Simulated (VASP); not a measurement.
# WSeS in VASP: a series of runs

The runs below take WSeS through single point, with PBE+D3(BJ).

All numbers are computed with VASP 6.6.1; they aren't measurements. Logs are shortened: lines on timing, memory, paths and dates and some standing lists are left out, and cuts for length are marked.

### Step 1. The cell of the first run

The cell holds a slab with vacuum, 3 atoms: a = 3.222 Å, b = 3.222 Å, c = 32.519 Å, α = 90.00°, β = 90.00°, γ = 120.00°.

### Step 2. Single point, PBE+D3(BJ)

Input file INCAR:

```
PREC     = Accurate       # precision mode
ENCUT    = 400            # plane-wave cutoff, eV
EDIFF    = 1E-6           # SCF threshold, eV
ISMEAR   = 0              # smearing method
SIGMA    = 0.02           # smearing width, eV
LREAL    = F              # projectors in reciprocal space
LASPH    = T              # aspherical terms in the spheres
NELM     = 120            # most SCF steps
ALGO     = Normal         # electronic algorithm
ISIF     = 2              # what is computed and relaxed
LWAVE    = F              # write WAVECAR
LCHARG   = T              # write CHGCAR
LDIPOL   = T            
IDIPOL   = 3            
DIPOL    = 0.5 0.5 0.501
GGA      = PE             # functional
IVDW     = 12             # dispersion correction
LELF     = T              # ELF
LVHAR    = T            
LVACPOTAV= T            
NBANDS   = 20             # bands
GGA_COMPAT= F            
NELMDL   = -8
```

Input file KPOINTS:

```
Automatic mesh
0
Gamma
  12 12 1
```

Input file POSCAR:

```
WSeS
1.0
    3.2220000000      0.0000000000      0.0000000000
   -1.6110000000      2.7903338510      0.0000000000
    0.0000000000      0.0000000000     32.5189185860
Se W S
1 1 1
Direct
    0.6666666667      0.3333333333      0.4533569387
    0.3333333333      0.6666666667      0.5025183764
    0.6666666667      0.3333333333      0.5466564742
```

Potentials or basis: VASP PAW PBE potentials, release 64 (Se, W_sv, S).

Command:

```bash
> cat potpaw_PBE.64/Se/POTCAR potpaw_PBE.64/W_sv/POTCAR potpaw_PBE.64/S/POTCAR > POTCAR
> mpirun -np 1 vasp_std > vasp.out
```

OUTCAR:

```text
PREC = Accurate
   ENCUT = 400
   EDIFF = 1E-6
   ISMEAR = 0
   LREAL = F
   LASPH = T
   NELM = 120
   ISIF = 2
   GGA = PE
   IVDW = 12
   NELMDL = -8
 IVDW          = 12

 ion  position               nearest neighbor table
   1  0.667  0.333  0.453-   2 2.45   2 2.45   2 2.45
   2  0.333  0.667  0.503-   3 2.35   3 2.35   3 2.35   1 2.45   1 2.45   1 2.45
   3  0.667  0.333  0.547-   2 2.35   2 2.35   2 2.35

  LATTYP: Found a hexagonal cell.
 ALAT       =     3.2220000000
 C/A-ratio  =    10.0927742353

  Lattice vectors:

 A1 = (   3.2220000000,   0.0000000000,   0.0000000000)
 A2 = (  -1.6110000000,   2.7903338510,   0.0000000000)
 A3 = (   0.0000000000,   0.0000000000,  32.5189185860)

Analysis of symmetry for initial positions (statically):
=====================================================================
 Subroutine PRICEL returns:
 Original cell was already a primitive cell.

 Routine SETGRP: Setting up the symmetry group for a
 hexagonal supercell.

 Subroutine GETGRP returns: Found  6 space group operations
 (whereof  6 operations were pure point group operations)
 out of a pool of 24 trial point group operations.

The static configuration has the point symmetry C_3v.

Analysis of symmetry for dynamics (positions and initial velocities):
=====================================================================
 Subroutine PRICEL returns:
 Original cell was already a primitive cell.

 Routine SETGRP: Setting up the symmetry group for a
 hexagonal supercell.

 Subroutine GETGRP returns: Found  6 space group operations
 (whereof  6 operations were pure point group operations)
 out of a pool of 24 trial point group operations.

The dynamic configuration has the point symmetry C_3v.

 Subroutine INISYM returns: Found  6 space group operations
 (whereof  6 operations are pure point group operations),
 and found     1 'primitive' translations

----------------------------------------------------------------------------------------

                                     Primitive cell

  volume of cell :     292.3599

  direct lattice vectors                    reciprocal lattice vectors
     3.222000000  0.000000000  0.000000000     0.310366232  0.179190028  0.000000000
    -1.611000000  2.790333851  0.000000000     0.000000000  0.358380055  0.000000000
     0.000000000  0.000000000 32.518918586     0.000000000  0.000000000  0.030751330

  length of vectors
     3.222000000  3.222000000 32.518918586     0.358380055  0.358380055  0.030751330

  position of ions in fractional coordinates (direct lattice)
     0.666666667  0.333333333  0.453356939
     0.333333333  0.666666667  0.502518376
     0.666666667  0.333333333  0.546656474

  ion indices of the primitive-cell ions
   primitive index   ion index
                 1           1
                 2           2
                 3           3

----------------------------------------------------------------------------------------

 KPOINTS: Automatic mesh

Automatic generation of k-mesh.
 Grid dimensions read from file:
 generate k-points for:   12   12    1

 Generating k-lattice:

  Cartesian coordinates                     Fractional coordinates (reciprocal lattice)
     0.025863853  0.014932502  0.000000000     0.083333333  0.000000000  0.000000000
     0.000000000  0.029865005  0.000000000     0.000000000  0.083333333  0.000000000
     0.000000000  0.000000000  0.030751330     0.000000000  0.000000000  1.000000000

  Length of vectors
     0.029865005  0.029865005  0.030751330

  Shift w.r.t. Gamma in fractional coordinates (k-lattice)
     0.000000000  0.000000000  0.000000000

 Subroutine IBZKPT returns following result:
 ===========================================

 Found     19 irreducible k-points:

 Following reciprocal coordinates:
            Coordinates               Weight
  0.000000  0.000000  0.000000      1.000000
  0.083333  0.000000  0.000000      6.000000
  0.166667  0.000000  0.000000      6.000000
  0.250000  0.000000  0.000000      6.000000
  0.333333  0.000000  0.000000      6.000000
  0.416667  0.000000  0.000000      6.000000
[... 11 lines left out ...]
  0.333333  0.250000  0.000000     12.000000
  0.333333  0.333333  0.000000      2.000000
   k-points           NKPTS =     19   k-points in BZ     NKDIM =     19   number of bands    NBANDS=     20
   number of dos      NEDOS =    301   number of ions     NIONS =      3
   total plane-waves  NPLWV = 124416
   dimension x,y,z NGX =    24 NGY =   24 NGZ =  216
   dimension x,y,z NGXF=    48 NGYF=   48 NGZF=  432
   ions per type =               1   1   1
   NGX,Y,Z   is equivalent  to a cutoff of  12.38, 12.38, 11.04 a.u.
   NGXF,Y,Z  is equivalent  to a cutoff of  24.77, 24.77, 22.09 a.u.
 SYSTEM =  unknown system
   PREC   = accura    normal or accurate (medium, high low for compatibility)
   ISTART =      0    job   : 0-new  1-cont  2-samecut
   ICHARG =      2    charge: 1-file 2-atom 10-const
   ISPIN  =      1    spin polarized calculation?
   LNONCOLLINEAR =      F non collinear calculations
   LSORBIT =      F    spin-orbit coupling
   LASPH  =      T    aspherical Exc in radial PAW
   ENCUT  =  400.0 eV  29.40 Ry    5.42 a.u.   5.25  5.25 53.03*2*pi/ulx,y,z
   NELM   =    120;   NELMIN=  2; NELMDL= -8     # of ELM steps
   EDIFF  = 0.1E-05   stopping-criterion for ELM
   LREAL  =      F    real-space projection
[... 7 lines left out ...]
   TEBEG  =    0.0;   TEEND  =   0.0 temperature during run
   PSTRESS=    0.0 pullay stress
   NELECT =      26.0000    total number of electrons
   NUPDOWN=      -1.0000    fix difference up-down
   EMIN   =  10.00;   EMAX   =-10.00  energy-range for DOS
   EFERMI =   0.00;   METHOD = LEGACY
   ISMEAR =     0;   SIGMA  =   0.02  broadening in eV -4-tet -1-fermi 0-gaus
   EFERMI_NEDOS =   21; number of points for ismear=-14 and -15
   IALGO  =     38    algorithm
   IMIX   =      4    mixing-type and parameters
     AMIX     =   0.40;   BMIX     =  1.00
     AMIX_MAG =   1.60;   BMIX_MAG =  1.00
  volume/ion in A,a.u.               =      97.45       657.65
  Fermi-wavevector in a.u.,A,eV,Ry     =   0.730735  1.380889  7.265156  0.533974
  Thomas-Fermi vector in A             =   1.822779
   LORBIT       =      0    0 simple, 1 ext, 2 COOP (PROOUT), +10 PAW based schemes
   GGA     = PE    functional components
   LHFCALC =     F    Hartree Fock is set to
   AEXX    =    0.0000 exact exchange contribution
   IVDW    =    12    specifies the selected vdW correction
   LEPSILON=     F    determine dielectric tensor
   LRPA    =     F    only Hartree local field effects (RPA)
 non-spin polarized calculation
 Gauss-broadening in eV      SIGMA  =   0.02
  energy-cutoff  :      400.00
  volume of cell :      292.36
 maximum number of plane-waves:      5349
 NGX is ok and might be reduce to    24
   NGX = 11   NGY = 11   NGZ =107

 number of electron      26.0000000 magnetization

 dipolmoment           0.000000      0.000000      0.032017 electrons x Angstroem

 Free energy of the ion-electron system (eV)
  ---------------------------------------------------
  ext. energy  EPLUGINS =         0.00000000
  ---------------------------------------------------
  free energy    TOTEN  =       -22.31473942 eV

  energy without entropy =      -22.31473942  energy(sigma->0) =      -22.31473942

 E-fermi :  -2.7909     XC(G=0):  -2.4179

 val. band max:       -2.9529220296   @ k =   0.0000   0.0000   0.0000
 cond. band min:      -1.7869974116   @ k =   0.3333   0.3333   0.0000
 fundamental gap:      1.1659246180
 Fermi energy:        -2.7909496168

 k-point     1 :       0.0000    0.0000    0.0000
  band No.  band energies     occupation
      1     -77.0802      2.00000
      2     -41.3807      2.00000
      3     -41.2606      2.00000
      4     -41.2606      2.00000
      5     -18.4733      2.00000
      6     -16.5256      2.00000
[... 12 lines left out ...]
     19       1.9913      0.00000
     20       2.1882      0.00000

 k-point     2 :       0.0833    0.0000    0.0000
  band No.  band energies     occupation
      1     -77.0792      2.00000
      2     -41.3765      2.00000
      3     -41.2822      2.00000
      4     -41.2656      2.00000
      5     -18.3568      2.00000
      6     -16.4859      2.00000
[... 12 lines left out ...]
     19       2.2536      0.00000
     20       2.3494      0.00000

 k-point     3 :       0.1667    0.0000    0.0000
  band No.  band energies     occupation
      1     -77.0765      2.00000
      2     -41.3652      2.00000
      3     -41.3408      2.00000
      4     -41.2790      2.00000
      5     -18.0249      2.00000
      6     -16.3738      2.00000
[... 12 lines left out ...]
     19       2.6858      0.00000
     20       2.7660      0.00000

 k-point     4 :       0.2500    0.0000    0.0000
  band No.  band energies     occupation
      1     -77.0728      2.00000
      2     -41.4198      2.00000
      3     -41.3496      2.00000
      4     -41.2974      2.00000
      5     -17.5310      2.00000
      6     -16.2107      2.00000
[... 12 lines left out ...]
     19       3.3139      0.00000
     20       3.3668      0.00000

 k-point     5 :       0.3333    0.0000    0.0000
  band No.  band energies     occupation
      1     -77.0691      2.00000
      2     -41.4977      2.00000
      3     -41.3340      2.00000
      4     -41.3157      2.00000
      5     -16.9715      2.00000
      6     -16.0340      2.00000
[... 12 lines left out ...]
     19       3.7699      0.00000
     20       4.1090      0.00000
[... 238 lines left out ...]
      6     -15.7672      2.00000
[... 12 lines left out ...]
     19       5.4440      0.00000
     20       5.6875      0.00000

 k-point    17 :       0.2500    0.2500    0.0000
  band No.  band energies     occupation
      1     -77.0654      2.00000
      2     -41.5174      2.00000
      3     -41.3928      2.00000
      4     -41.3183      2.00000
      5     -16.3375      2.00000
      6     -15.8125      2.00000
[... 12 lines left out ...]
     19       4.8091      0.00000
     20       5.0322      0.00000

 k-point    18 :       0.3333    0.2500    0.0000
  band No.  band energies     occupation
      1     -77.0640      2.00000
      2     -41.5217      2.00000
      3     -41.4237      2.00000
      4     -41.3126      2.00000
      5     -16.0759      2.00000
      6     -15.7225      2.00000
[... 12 lines left out ...]
     19       4.5023      0.00000
     20       5.7719      0.00000

 k-point    19 :       0.3333    0.3333    0.0000
  band No.  band energies     occupation
      1     -77.0635      2.00000
      2     -41.5002      2.00000
      3     -41.4584      2.00000
      4     -41.3105      2.00000
      5     -15.9807      2.00000
      6     -15.6839      2.00000
[... 12 lines left out ...]
     19       3.6440      0.00000
     20       6.0872      0.00000

------------------------ aborting loop because EDIFF is reached ----------------------------------------

 Edisp (eV)   -0.99521

 E8    (eV) :    -0.4612

  FORCE on cell =-STRESS in cart. coord.  units (eV):
  Direction    XX          YY          ZZ          XY          YZ          ZX
  --------------------------------------------------------------------------------------
  -------------------------------------------------------------------------------------
  Total       3.01871     3.01871     7.45068     0.00000     0.00000     0.00000
  in kB      16.54298    16.54298    40.83086     0.00000     0.00000     0.00000
  external pressure =       24.64 kB  Pullay stress =        0.00 kB

 VOLUME and BASIS-vectors are now :
 -----------------------------------------------------------------------------
  energy-cutoff  :      400.00
  volume of cell :      292.36
      direct lattice vectors                 reciprocal lattice vectors
     3.222000000  0.000000000  0.000000000     0.310366232  0.179190028  0.000000000
    -1.611000000  2.790333851  0.000000000     0.000000000  0.358380055  0.000000000
     0.000000000  0.000000000 32.518918586     0.000000000  0.000000000  0.030751330

 POSITION                                       TOTAL-FORCE (eV/Angst)
 -----------------------------------------------------------------------------------
      1.61100      0.93011     14.74268        -0.000000      0.000000     -2.573429
     -0.00000      1.86022     16.34135         0.000000      0.000000      0.229940
      1.61100      0.93011     17.77668         0.000000     -0.000000      2.343489
 -----------------------------------------------------------------------------------
    total drift:                                0.000000     -0.000000     -0.000137

  FREE ENERGIE OF THE ION-ELECTRON SYSTEM (eV)
  ---------------------------------------------------
  free  energy   TOTEN  =       -23.3099524177 eV

  energy  without entropy=      -23.3099524177  energy(sigma->0) =      -23.30995242

 vacuum level on the upper side and lower side of the slab         2.627         1.982
```

It took 3 min on 1 thread of Intel Xeon 8481C, shared host; peak memory 0.39 GiB.

Results:

```yaml
Free_energy: -23.3100 eV
Largest_force: 2.573 eV/Å
Band_gap_on_the_k_mesh: 1.17 eV (least direct gap 1.53 eV)
Dispersion_energy_per_atom: -0.332 eV
```

Forces in eV/Å, atoms in the order of the input:
```
Se   0.000  0.000 -2.573
W    0.000  0.000  0.230
S    0.000  0.000  2.343
```

Caveat: spin-orbit coupling is left out, which moves the levels of the heavy elements.

### Step 3. Single point, PBE+D3(BJ)

This run uses another cell than the first one.

Input file INCAR:

```
PREC = Accurate ; ENCUT = 400
EDIFF = 1E-6 ; ISMEAR = 0
SIGMA = 0.02 ; LREAL = False
LASPH = True ; NELM = 120
ALGO = Normal ; ISIF = 2
LWAVE = False ; LCHARG = False
LDIPOL = True ; IDIPOL = 3
DIPOL = 0.5 0.5 0.501 ; GGA = PE
IVDW = 12 ; NBANDS = 20
GGA_COMPAT = False ; NELMDL = -8
```

KPOINTS is that of step 2.

Input file POSCAR:

```
WSeS
1.0
    3.0500000000      0.0000000000      0.0000000000
   -1.5250000000      2.6413774815      0.0000000000
    0.0000000000      0.0000000000     32.5189185860
Se W S
1 1 1
Direct
    0.6666666667      0.3333333333      0.4533569387
    0.3333333333      0.6666666667      0.5025183764
    0.6666666667      0.3333333333      0.5466564742
```

Potentials or basis: VASP PAW PBE potentials, release 64 (Se, W_sv, S).

Command:

```bash
> cat potpaw_PBE.64/Se/POTCAR potpaw_PBE.64/W_sv/POTCAR potpaw_PBE.64/S/POTCAR > POTCAR
> mpirun -np 1 vasp_std > vasp.out
```

Wall time 2.1 min (1 thread of Intel Xeon (Emerald Rapids), shared host); peak memory 0.31 GiB.

Results (log left out):

```
Free energy                : -22.5321 eV
Largest force              : 4.555 eV/Å
Band gap on the k mesh     : 2.16 eV
Dispersion energy per atom : -0.372 eV
```

Forces in eV/Å, atoms in the order of the input:
```
Se   0.000  0.000 -4.555
W    0.000  0.000  0.232
S    0.000  0.000  4.323
```

Levels at points of the mesh, in eV from the valence-band top:
```csv
k point,band 9,band 10,band 11,band 12,band 13,band 14,band 15,band 16,band 17,band 18
"(0.00, 0.00, 0.00)",-3.22,-2.38,-1.38,-1.38,-0.08,3.69,3.69,4.29,4.29,4.70
"(0.50, 0.00, 0.00)",-4.89,-3.73,-2.13,-0.93,-0.80,3.48,3.74,4.58,5.63,5.91
```

Caveat: spin-orbit coupling is left out, which moves the levels of the heavy elements.
